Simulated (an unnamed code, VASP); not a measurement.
# Al14W18O21 (amorphous Al2O3 against W(110), 9.1 A): VASP beside the unnamed code

Aim: how closely do two programs agree when they are given the same cell, functional and k mesh? Of the first pair: The structure shown is the start of the unnamed-code relaxation below; VASP solves that cell, so the two are compared at the walk's first step.

Method: plane waves, with VASP 6.6.1 beside it; PBE, in the unnamed code.

## 1. Starting point

The cell holds 106 atoms: 36 W, 28 Al and 42 O. Cell: a = 9.540 Å, b = 8.994 Å, c = 19.373 Å, α = 90.0°, β = 90.0°, γ = 90.0°. It derives from W (3 planes of bcc W(110)). A slab of 3 planes of bcc W(110) (starting lattice constant a = 3.18 A), 9.54 x 8.99 A in plane. 70 atoms (28 Al, 42 O) packed at random between the slab and its periodic image at 3.05 g/cm^3 (a layer of 9.1 A) and pushed apart as soft spheres. Langevin MD at fixed cell with the MACE-MP-0b2 small potential (Batatia et al., arXiv:2401.00096), steps of 1.5 fs: 0.63 ps at 3000 K with the crystal held, 3000 to 1100 K in 1.8 ps with the crystal held, 1100 to 300 K in 0.9 ps with its inner planes held; soft walls kept the melt out of the crystal while it was held. Then all atoms and the cell's height relaxed. The structure's axis is c.

## 2. The unnamed code: relaxation, PBE

The unnamed code runs on its default PAW (the set named soft_2) files.

The two programs are compared at the cell with which this relaxation starts, whose forces are those of its first step.

input.yaml

```yaml
crystal:
  lattice:
    - [9.54, 0.0, 0.0]
    - [0.0, 8.9944, 0.0]
    - [0.0, 0.0, 19.37274]
  atoms:
    - { symbol: W, position: [0.97333, 0.00099, 0.18098] }
    - { symbol: W, position: [0.13882, 0.00309, 0.06286] }
    - { symbol: W, position: [0.97561, 0.24923, 0.06339] }
    - { symbol: W, position: [0.1397, 0.25093, 0.17971] }
    - { symbol: W, position: [0.13979, 0.00072, 0.29587] }
    - { symbol: W, position: [0.97355, 0.25077, 0.29588] }
    - { symbol: W, position: [0.97295, 0.50053, 0.18106] }
    - { symbol: W, position: [0.13966, 0.49982, 0.06544] }
    - { symbol: W, position: [0.97327, 0.75125, 0.06712] }
    - { symbol: W, position: [0.13996, 0.75106, 0.18111] }
    - { symbol: W, position: [0.13953, 0.50097, 0.29577] }
    - { symbol: W, position: [0.97258, 0.75083, 0.29668] }
    - { symbol: W, position: [0.30628, 0.0007, 0.18057] }
    - { symbol: W, position: [0.47362, 0.00193, 0.06605] }
    - { symbol: W, position: [0.30373, 0.24981, 0.06289] }
    - { symbol: W, position: [0.4735, 0.25068, 0.18052] }
    - { symbol: W, position: [0.47273, 0.00078, 0.29674] }
    - { symbol: W, position: [0.30625, 0.25071, 0.29538] }
    - { symbol: W, position: [0.3064, 0.50072, 0.18074] }
    - { symbol: W, position: [0.47256, 0.49954, 0.06645] }
    - { symbol: W, position: [0.30746, 0.75093, 0.06626] }
    - { symbol: W, position: [0.47343, 0.75093, 0.18117] }
    - { symbol: W, position: [0.47247, 0.50062, 0.29659] }
    - { symbol: W, position: [0.30667, 0.75067, 0.29668] }
    - { symbol: W, position: [0.63948, 0.00126, 0.18141] }
    - { symbol: W, position: [0.80504, 0.0002, 0.06679] }
    - { symbol: W, position: [0.64111, 0.25185, 0.0658] }
    - { symbol: W, position: [0.80685, 0.25071, 0.1807] }
    - { symbol: W, position: [0.8064, 0.0011, 0.29692] }
    - { symbol: W, position: [0.63952, 0.25084, 0.29645] }
[... 70 atom lines left out ...]
    - { symbol: O, position: [0.58648, 0.33859, 0.81565] }
    - { symbol: O, position: [0.70171, 0.01955, 0.5992] }
    - { symbol: O, position: [0.82991, 0.75838, 0.65102] }
    - { symbol: O, position: [0.17327, 0.05798, 0.55198] }
    - { symbol: O, position: [0.17758, 0.84707, 0.83705] }
    - { symbol: O, position: [0.83595, 0.80164, 0.86608] }
kpoints:
  mp_grid: { grid: [2, 2, 1] }
hamiltonian:
  xc: pbe
scf:
  occupations: { method: fermi_dirac, width: 0.1 }
output:
  forces: true
relax:
  f_tol: 0.08
  max_steps: 90
  cell: { fix: [a, b, alpha, beta, gamma] }
```

On the command line:

```bash
$ dft run input.yaml --threads 4 --pin off --max-ram 15872MiB --backend cpu --events-out ev --progress --plain --runs-dir out
```

Numbers of over 12 decimals in the logs are rounded to 6 here.

Output:

```text
Engine: dft, aarch64-unknown-linux-gnu
Pseudopotentials: kind: paw
Pseudopotential: W, paw, valence charge 14, recommended cutoff 420 eV (normal), W.paw
Pseudopotential: Al, paw, valence charge 3, recommended cutoff 420 eV (normal), Al.paw
Pseudopotential: O, paw, valence charge 6, recommended cutoff 420 eV (normal), O.paw
Functional definition: PBE
  parameter kappa = 0.804
  parameter beta = 0.066725
  exchange = pbe_x(kappa = kappa, mu = beta*pi^2/3)
  correlation = pbe_c(beta = beta)
Crystal: 106 atoms, lattice volume = 1662.308 Å³
Basis set: ecut = 420 eV, 32409 PW (Γ), exchange–correlation on 128×128×270 points (8 copies of the dense FFT grid, shifted against one another)
Bands: 526, of which v1, the nominal top of the filled ones, is band 420 counted from 1 (419 counted from 0)
Symmetry: 1 space group operations
Space group: P1 (ITA 1), of the structure as read, at distance tolerance 1.2e-4 Å
k-points: 4
Non-local potential: W, projectors of the file, l = 0: 3, l = 1: 2, l = 2: 2, l = 3: 1
Non-local potential: Al, projectors of the file, l = 0: 2, l = 1: 2, l = 2: 1
Non-local potential: O, projectors of the file, l = 0: 2, l = 1: 2, l = 2: 1
PAW form: soft (Blöchl's): semilocal exchange-correlation on the pseudo side does not see the compensation charge
PAW one-centre angular grid: W, 590 points (default); XC on 64 Gauss nodes
PAW one-centre angular grid: Al, 110 points (default); XC on 64 Gauss nodes
PAW one-centre angular grid: O, 110 points (default); XC on 64 Gauss nodes
Initial density: superposition of atomic densities (neutral atoms: chi_scale 0, normalization atom), corrected by the library's trained network
Initial wavefunctions: pseudopotential atomic-orbital guess
Functional: x = pbe(κ = 0.804, μ = 0.219515), c = pbe(β = 0.066725)
SCF iter   1: F=—  HF=-412783.668237 eV  |F-HF|=—  |Δ(HF+E_count)|=         —  Δρ=1.05e-2  dr2=1.03e1  ethr=1.77e-3  ⟨swp⟩=8.5  Hψ=9161  notcnv=0  defer=69
preconditioner: auto → LDOS  [metal: Δε(μ)=0.016 eV  Ē_g=8.259 eV  σ=0.100 eV  W_gap=0.04  n_scr=394 (ndim 8)  ℏωp=21.4 eV  f_vac=0.135  D(μ)=34.51/eV (n_scr^D=194)  β→1.0]
SCF iter   2: F=—  HF=-412787.211349 eV  |F-HF|=—  |Δ(HF+E_count)|=    3.54e0  Δρ=4.55e-2  dr2=2.36e2  ethr=1.23e-3  ⟨swp⟩=3.0  Hψ=3364  notcnv=0  defer=147  recentre
SCF iter   3: F=—  HF=-412783.202235 eV  |F-HF|=—  |Δ(HF+E_count)|=    4.01e0  Δρ=6.80e-3  dr2=4.11e0  ethr=1.23e-3  ⟨swp⟩=2.0  Hψ=3023  notcnv=0  defer=75
SCF iter   4: F=—  HF=-412782.948389 eV  |F-HF|=—  |Δ(HF+E_count)|=   2.54e-1  Δρ=3.99e-3  dr2=1.21e0  ethr=4.90e-4  ⟨swp⟩=1.0  Hψ=2420  notcnv=0  defer=102
SCF iter   5: F=—  HF=-412782.836503 eV  |F-HF|=—  |Δ(HF+E_count)|=   1.12e-1  Δρ=2.08e-3  dr2=4.26e-1  ethr=1.45e-4  ⟨swp⟩=2.0  Hψ=2098  notcnv=0  defer=102
SCF iter   6: F=—  HF=-412782.809130 eV  |F-HF|=—  |Δ(HF+E_count)|=   2.74e-2  Δρ=1.47e-3  dr2=2.59e-1  ethr=5.07e-5  ⟨swp⟩=1.0  Hψ=1963  notcnv=0  defer=102
SCF iter   7: F=—  HF=-412782.796213 eV  |F-HF|=—  |Δ(HF+E_count)|=   1.29e-2  Δρ=1.12e-3  dr2=1.50e-1  ethr=3.08e-5  ⟨swp⟩=1.0  Hψ=1963  notcnv=0  defer=102
SCF iter   8: F=—  HF=-412782.788340 eV  |F-HF|=—  |Δ(HF+E_count)|=   7.87e-3  Δρ=7.01e-4  dr2=6.79e-2  ethr=1.79e-5  ⟨swp⟩=1.0  Hψ=2420  notcnv=0  defer=135
SCF iter   9: F=—  HF=-412782.783867 eV  |F-HF|=—  |Δ(HF+E_count)|=   4.47e-3  Δρ=4.01e-4  dr2=1.73e-2  ethr=8.08e-6  ⟨swp⟩=1.0  Hψ=1958  notcnv=0  defer=135
SCF iter  10: F=—  HF=-412782.782811 eV  |F-HF|=—  |Δ(HF+E_count)|=   1.06e-3  Δρ=2.40e-4  dr2=4.20e-3  ethr=2.06e-6  ⟨swp⟩=2.0  Hψ=2640  notcnv=0  defer=135
SCF iter  11: F=—  HF=-412782.782513 eV  |F-HF|=—  |Δ(HF+E_count)|=   2.98e-4  Δρ=5.11e-5  dr2=9.01e-5  ethr=5.00e-7  ⟨swp⟩=2.0  Hψ=2081  notcnv=0  defer=135
SCF iter  12: F=—  HF=-412782.784822 eV  |F-HF|=—  |Δ(HF+E_count)|=   2.31e-3  Δρ=2.29e-5  dr2=1.80e-5  ethr=1.07e-8  ⟨swp⟩=2.0  Hψ=3081  notcnv=0  defer=135
SCF iter  13: F=—  HF=-412782.784821 eV  |F-HF|=—  |Δ(HF+E_count)|=   1.31e-6  Δρ=1.16e-5  dr2=3.95e-6  ethr=2.14e-9  ⟨swp⟩=2.0  Hψ=3011  notcnv=0  defer=135
SCF iter  14: F=—  HF=-412782.784821 eV  |F-HF|=—  |Δ(HF+E_count)|=   2.71e-7  Δρ=4.72e-6  dr2=5.59e-7  ethr=4.70e-10  ⟨swp⟩=2.0  Hψ=3048  notcnv=0  defer=135
SCF iter  15: F=-412782.784821 eV  HF=-412782.784821 eV  |F-HF|=6.14e-8  |Δ(HF+E_count)|=   2.03e-8  Δρ=2.18e-6  dr2=8.55e-8  ethr=1.19e-11  ⟨swp⟩=3.0  Hψ=7192  notcnv=0
SCF 1 converged in 15 iterations: F = -412782.784821 eV  dr2 = 8.55e-8
  greatest PAW one-centre occupation: 1.000 electrons in one spin orbital (limit 2), on the W atom at site 1 (counted from 0), in its partial waves of l = 0
[...]
- [0, 0, 15.254613]
  atoms:
    - { symbol: W, position: [1.008095, 0.000546859, 0.201480] }
    - { symbol: W, position: [0.175718, -0.00653012, 0.062302] }
    - { symbol: W, position: [1.008064, 0.249380, 0.057638] }
    - { symbol: W, position: [0.173863, 0.252556, 0.196886] }
    - { symbol: W, position: [0.177682, 0.00537049, 0.350702] }
    - { symbol: W, position: [0.996329, 0.247771, 0.340998] }
    - { symbol: W, position: [1.005891, 0.499815, 0.198383] }
    - { symbol: W, position: [0.173724, 0.503384, 0.042192] }
    - { symbol: W, position: [1.005987, 0.746569, 0.064066] }
    - { symbol: W, position: [0.176140, 0.747498, 0.203138] }
    - { symbol: W, position: [0.170173, 0.495619, 0.339884] }
    - { symbol: W, position: [1.013561, 0.754162, 0.347781] }
    - { symbol: W, position: [0.341173, 0.000504277, 0.199175] }
    - { symbol: W, position: [0.512253, -0.00808787, 0.049982] }
    - { symbol: W, position: [0.342893, 0.249977, 0.050160] }
    - { symbol: W, position: [0.507470, 0.254197, 0.194861] }
    - { symbol: W, position: [0.507749, 0.00812631, 0.338395] }
    - { symbol: W, position: [0.345098, 0.251893, 0.337207] }
    - { symbol: W, position: [0.342251, 0.499569, 0.196040] }
    - { symbol: W, position: [0.505175, 0.500977, 0.042129] }
    - { symbol: W, position: [0.343113, 0.754351, 0.060151] }
    - { symbol: W, position: [0.506561, 0.747277, 0.203090] }
    - { symbol: W, position: [0.501044, 0.492655, 0.355462] }
    - { symbol: W, position: [0.345739, 0.752574, 0.348305] }
[...]
- { symbol: W, position: [0.841061, -0.00245382, 0.338716] }
    - { symbol: W, position: [0.677391, 0.247608, 0.349779] }
    - { symbol: W, position: [0.671795, 0.501049, 0.203249] }
    - { symbol: W, position: [0.839880, 0.498395, 0.044278] }
    - { symbol: W, position: [0.677259, 0.739485, 0.065752] }
    - { symbol: W, position: [0.844151, 0.748746, 0.202412] }
    - { symbol: W, position: [0.837818, 0.507683, 0.343077] }
    - { symbol: W, position: [0.670977, 0.758820, 0.352095] }
    - { symbol: Al, position: [0.555348, 0.169055, 0.514031] }
    - { symbol: Al, position: [0.017494, 0.477637, 0.856638] }
    - { symbol: Al, position: [0.971338, 0.155800, 0.746345] }
    - { symbol: Al, position: [0.662830, 0.458695, 0.557601] }
    - { symbol: Al, position: [0.511003, 0.532465, 0.769292] }
    - { symbol: Al, position: [0.178179, 0.241641, 0.479694] }
    - { symbol: Al, position: [0.160017, 0.424339, 0.682216] }
    - { symbol: Al, position: [0.085206, 0.906826, 0.571559] }
    - { symbol: Al, position: [0.281813, 0.074765, 0.610059] }
    - { symbol: Al, position: [0.778806, 0.948193, 0.653538] }
    - { symbol: Al, position: [-0.022910, 0.449330, 0.528154] }
    - { symbol: Al, position: [0.979756, 0.818780, 0.835817] }
    - { symbol: Al, position: [0.195801, -0.039161, 0.756930] }
    - { symbol: Al, position: [0.221411, 0.637851, 0.498272] }
    - { symbol: Al, position: [0.746338, 1.004959, 0.845564] }
    - { symbol: Al, position: [0.630392, 0.686835, 0.898335] }
    - { symbol: Al, position: [0.717321, 0.328473, 0.891339] }
    - { symbol: Al, position: [0.686232, 0.243910, 0.702670] }
    - { symbol: Al, position: [0.398033, 0.243696, 0.801330] }
    - { symbol: Al, position: [0.146278, 0.182284, 0.920387] }
    - { symbol: Al, position: [0.831353, 0.588454, 0.708447] }
    - { symbol: Al, position: [0.839100, 0.131902, 0.522565] }
    - { symbol: Al, position: [0.405033, 0.411676, 0.603731] }
    - { symbol: Al, position: [0.527371, 0.876173, 0.525767] }
    - { symbol: Al, position: [0.845694, 0.747515, 0.515987] }
    - { symbol: Al, position: [0.508318, 0.905234, 0.751442] }
    - { symbol: Al, position: [0.300603, 0.683429, 0.882607] }
    - { symbol: Al, position: [0.379292, 0.712168, 0.643182] }
    - { symbol: O, position: [0.328055, 0.227448, 0.905081] }
    - { symbol: O, position: [0.366347, 0.058557, 0.747308] }
    - { symbol: O, position: [0.907721, 0.945049, 0.552725] }
    - { symbol: O, position: [0.179331, 0.530655, 0.902164] }
    - { symbol: O, position: [0.521034, 0.840808, 0.642804] }
    - { symbol: O, position: [0.671412, 0.082059, 0.959599] }
    - { symbol: O, position: [0.254412, 0.278092, 0.593141] }
    - { symbol: O, position: [0.056929, 0.342750, 0.771551] }
    - { symbol: O, position: [0.711330, 0.281314, 0.492047] }
    - { symbol: O, position: [0.888629, 0.937398, 0.756997] }
    - { symbol: O, position: [0.335841, 0.397744, 0.737875] }
    - { symbol: O, position: [0.052706, 0.732035, 0.512699] }
    - { symbol: O, position: [0.820873, 0.539136, 0.497776] }
    - { symbol: O, position: [0.960281, 0.635708, 0.792176] }
    - { symbol: O, position: [0.685449, 0.603890, 0.793901] }
    - { symbol: O, position: [0.396377, 0.718438, 0.768082] }
    - { symbol: O, position: [0.262788, 0.561383, 0.612232] }
    - { symbol: O, position: [0.750534, 0.425334, 0.662657] }
    - { symbol: O, position: [0.496503, 0.458833, 0.493879] }
    - { symbol: O, position: [0.421184, 0.043775, 0.539256] }
    - { symbol: O, position: [0.148572, 0.458067, 0.478459] }
    - { symbol: O, position: [0.00337604, 0.498143, 0.636946] }
    - { symbol: O, position: [0.539367, 0.269100, 0.620177] }
    - { symbol: O, position: [0.646084, 0.043080, 0.733227] }
[...]
- { symbol: O, position: [0.371470, 0.752730, 0.508014] }
    - { symbol: O, position: [0.812685, 0.199889, 0.819446] }
    - { symbol: O, position: [0.574753, 0.322121, 0.799911] }
    - { symbol: O, position: [0.674823, 0.020466, 0.551929] }
    - { symbol: O, position: [0.804292, 0.741890, 0.635562] }
    - { symbol: O, position: [0.170766, 0.036724, 0.502903] }
    - { symbol: O, position: [0.167283, 0.812431, 0.832193] }
    - { symbol: O, position: [0.874116, 0.902136, 0.918757] }
```

It took 75 min on 4 threads of Arm Neoverse V2, shared host; peak memory 11 GiB.

## 3. VASP: single point, PBE, start cell, pair 1

The same cell, functional, mesh and smearing now go to VASP, with its own data sets.

Lines of VASP's logs that name or quote its potential files are left out.

INCAR

```
SYSTEM = Al14W18O21
PREC = Accurate
ENCUT = 520
EDIFF = 1E-06
NELM = 120
ISMEAR = -1
SIGMA = 0.1
LREAL = Auto
ALGO = Normal
GGA = PE
NBANDS = 352
LASPH = .TRUE.
LORBIT = 11
LWAVE = .FALSE.
LCHARG = .FALSE.
ISIF = 2
GGA_COMPAT = .FALSE.
KPAR = 4
```

POSCAR

```
Al14W18O21
1.0
    9.5400000000      0.0000000000      0.0000000000
    0.0000000000      8.9944000000      0.0000000000
    0.0000000000      0.0000000000     19.3727400000
W Al O
36 28 42
Direct
    0.9733333333      0.0009895046      0.1809811106
    0.1388155136      0.0030908121      0.0628615260
    0.9756079665      0.2492328560      0.0633880391
    0.1396960168      0.2509339144      0.1797112850
    0.1397903564      0.0007226719      0.2958693504
    0.9735534591      0.2507671440      0.2958796742
    0.9729454927      0.5005336654      0.1810585390
    0.1396645702      0.4998221115      0.0654424723
    0.9732704403      0.7512452192      0.0671200873
    0.1399580713      0.7510562128      0.1811101579
    0.1395283019      0.5009672685      0.2957712745
    0.9725786164      0.7508338522      0.2966797675
    0.3062788260      0.0007004358      0.1805681592
    0.4736163522      0.0019345370      0.0660515756
    0.3037316562      0.2498109935      0.0628924974
    0.4735010482      0.2506781998      0.1805217021
    0.4727253669      0.0007782620      0.2967417103
    0.3062473795      0.2507115539      0.2953789707
    0.3064046122      0.5007226719      0.1807385016
    0.4725576520      0.4995441608      0.0664490413
    0.3074633124      0.7509339144      0.0662580513
    0.4734276730      0.7509339144      0.1811721006
    0.4724737945      0.5006226096      0.2965920154
    0.3066666667      0.7506670817      0.2966797675
    0.6394758910      0.0012563373      0.1814095476
    0.8050419287      0.0002001245      0.0667897262
    0.6411111111      0.2518455928      0.0657986428
    0.8068448637      0.2507115539      0.1807023684
    0.8064046122      0.0011006849      0.2969223765
    0.6395178197      0.2508449702      0.2964474824
[... 70 atom lines left out ...]
    0.5864779874      0.3385884550      0.8156512708
    0.7017085954      0.0195454950      0.5991976354
    0.8299056604      0.7583829939      0.6510178736
    0.1732704403      0.0579805212      0.5519818054
    0.1775786164      0.8470715112      0.8370524768
    0.8359538784      0.8016432447      0.8660777980
```

KPOINTS

```
Automatic mesh
0
Gamma
2 2 1
0 0 0
```

Potentials, in the order of the species: W, Al and O (PBE family, release 64).

On the command line:

```bash
$ mpirun -np 8 vasp_std
```

Output:

```text
[banner, memory and clock lines left out]
running    8 mpi-ranks, on    1 nodes
[...]
|                                                                             |
|           W    W    AA    RRRRR   N    N  II  N    N   GGGG   !!!           |
|           W    W   A  A   R    R  NN   N  II  NN   N  G    G  !!!           |
|           W    W  A    A  R    R  N N  N  II  N N  N  G       !!!           |
|           W WW W  AAAAAA  RRRRR   N  N N  II  N  N N  G  GGG   !            |
|           WW  WW  A    A  R   R   N   NN  II  N   NN  G    G                |
|           W    W  A    A  R    R  N    N  II  N    N   GGGG   !!!           |
|                                                                             |
|     For optimal performance we recommend to set                             |
|       NCORE = 2 up to number-of-cores-per-socket                            |
|     NCORE specifies how many cores store one orbital (NPAR=cpu/NCORE).      |
|     This setting can greatly improve the performance of VASP for DFT.       |
|     The default, NCORE=1 might be grossly inefficient on modern             |
|     multi-core architectures or massively parallel machines. Do your        |
|     Unfortunately you need to use the default for GW and RPA                |
|     calculations (for HF NCORE is supported but not extensively tested      |
|     yet).                                                                   |
|                                                                             |

 LDA part: xc-table for (Slater+PW92), standard interpolation
 POSCAR, INCAR and KPOINTS ok, starting setup
[...]
entering main loop
       N       E                     dE             d eps       ncg     rms          rms(c)
DAV:   1     0.329915199985E+04    0.32992E+04   -0.25604E+05  2816   0.140E+03
DAV:   2    -0.602298117452E+03   -0.39015E+04   -0.37146E+04  3568   0.344E+02
DAV:   3    -0.102991155925E+04   -0.42761E+03   -0.42105E+03  3488   0.115E+02
DAV:   4    -0.104402622217E+04   -0.14115E+02   -0.13950E+02  3632   0.212E+01
[...]
DAV:  23    -0.933579655717E+03   -0.35457E-05   -0.88309E-06  3376   0.616E-03    0.627E-03
DAV:  24    -0.933579656923E+03   -0.12060E-05   -0.33022E-06  2600   0.393E-03    0.363E-03
DAV:  25    -0.933579657377E+03   -0.45434E-06   -0.10424E-06  1744   0.219E-03
   1 F= -.93357966E+03 E0= -.93298857E+03  d E =-.118217E+01
```

OUTCAR, selected parts (step 3):

```text
  FREE ENERGIE OF THE ION-ELECTRON SYSTEM (eV)
  ---------------------------------------------------
  free  energy   TOTEN  =      -933.5796573770 eV

  energy  without entropy=     -932.3974905284  energy(sigma->0) =     -932.98857395
```

The data set W keeps the semicore shell frozen, which is cheaper and a little less accurate.

## 4. Side by side

Known differences besides the potentials themselves: the data sets hold 840 valence electrons in the unnamed code (on its default PAW (the set named soft_2) files) and 552 in VASP; the cutoff is 420 eV in the unnamed code and 520 eV in VASP (PREC = Accurate, projectors in real space). Total energies have different zeros and are not compared.

Forces on 10 of the 106 atoms, those with the largest forces and the largest differences (eV/Å; atoms numbered as in POSCAR):

```csv
atom,"unnamed code x, y, z","VASP x, y, z"
W9,"0.031, 0.026, 0.242","0.032, 0.026, 0.428"
W17,"-0.064, 0.076, -0.639","-0.064, 0.073, -0.812"
W24,"-0.041, 0.038, -0.606","-0.033, 0.039, -0.778"
W29,"0.048, 0.057, -0.618","0.048, 0.054, -0.790"
W32,"0.080, -0.034, 0.119","0.074, -0.027, 0.302"
W33,"-0.088, 0.062, 0.478","-0.081, 0.060, 0.663"
Al56,"0.581, -0.118, -1.473","0.581, -0.108, -1.406"
O65,"-0.305, -0.095, 0.923","-0.297, -0.093, 0.914"
O70,"0.000, 0.167, 1.043","-0.001, 0.168, 1.062"
O98,"-0.002, -0.058, 0.939","-0.002, -0.050, 0.942"
```

The forces differ by 49 meV/Å r.m.s., which is 19.8 % of the r.m.s. force of 0.249 eV/Å (both taken over all components).

[end of part 1 of 2]

[Lines on the potential files, build, host, timing and source positions are cut from VASP's logs without a mark.]

[Logs are printed without paths, hosts, clocks, repeated set-up lines and the standing remarks that a program may print on its own settings, such as how far it seeks lower states.]

[Hosts, paths, dates, database ids (printed as entryN), source tags and the programs' standing remarks are cut or masked in the printed files.]

[VASP runs that did not converge can be left out without a line of their own.]
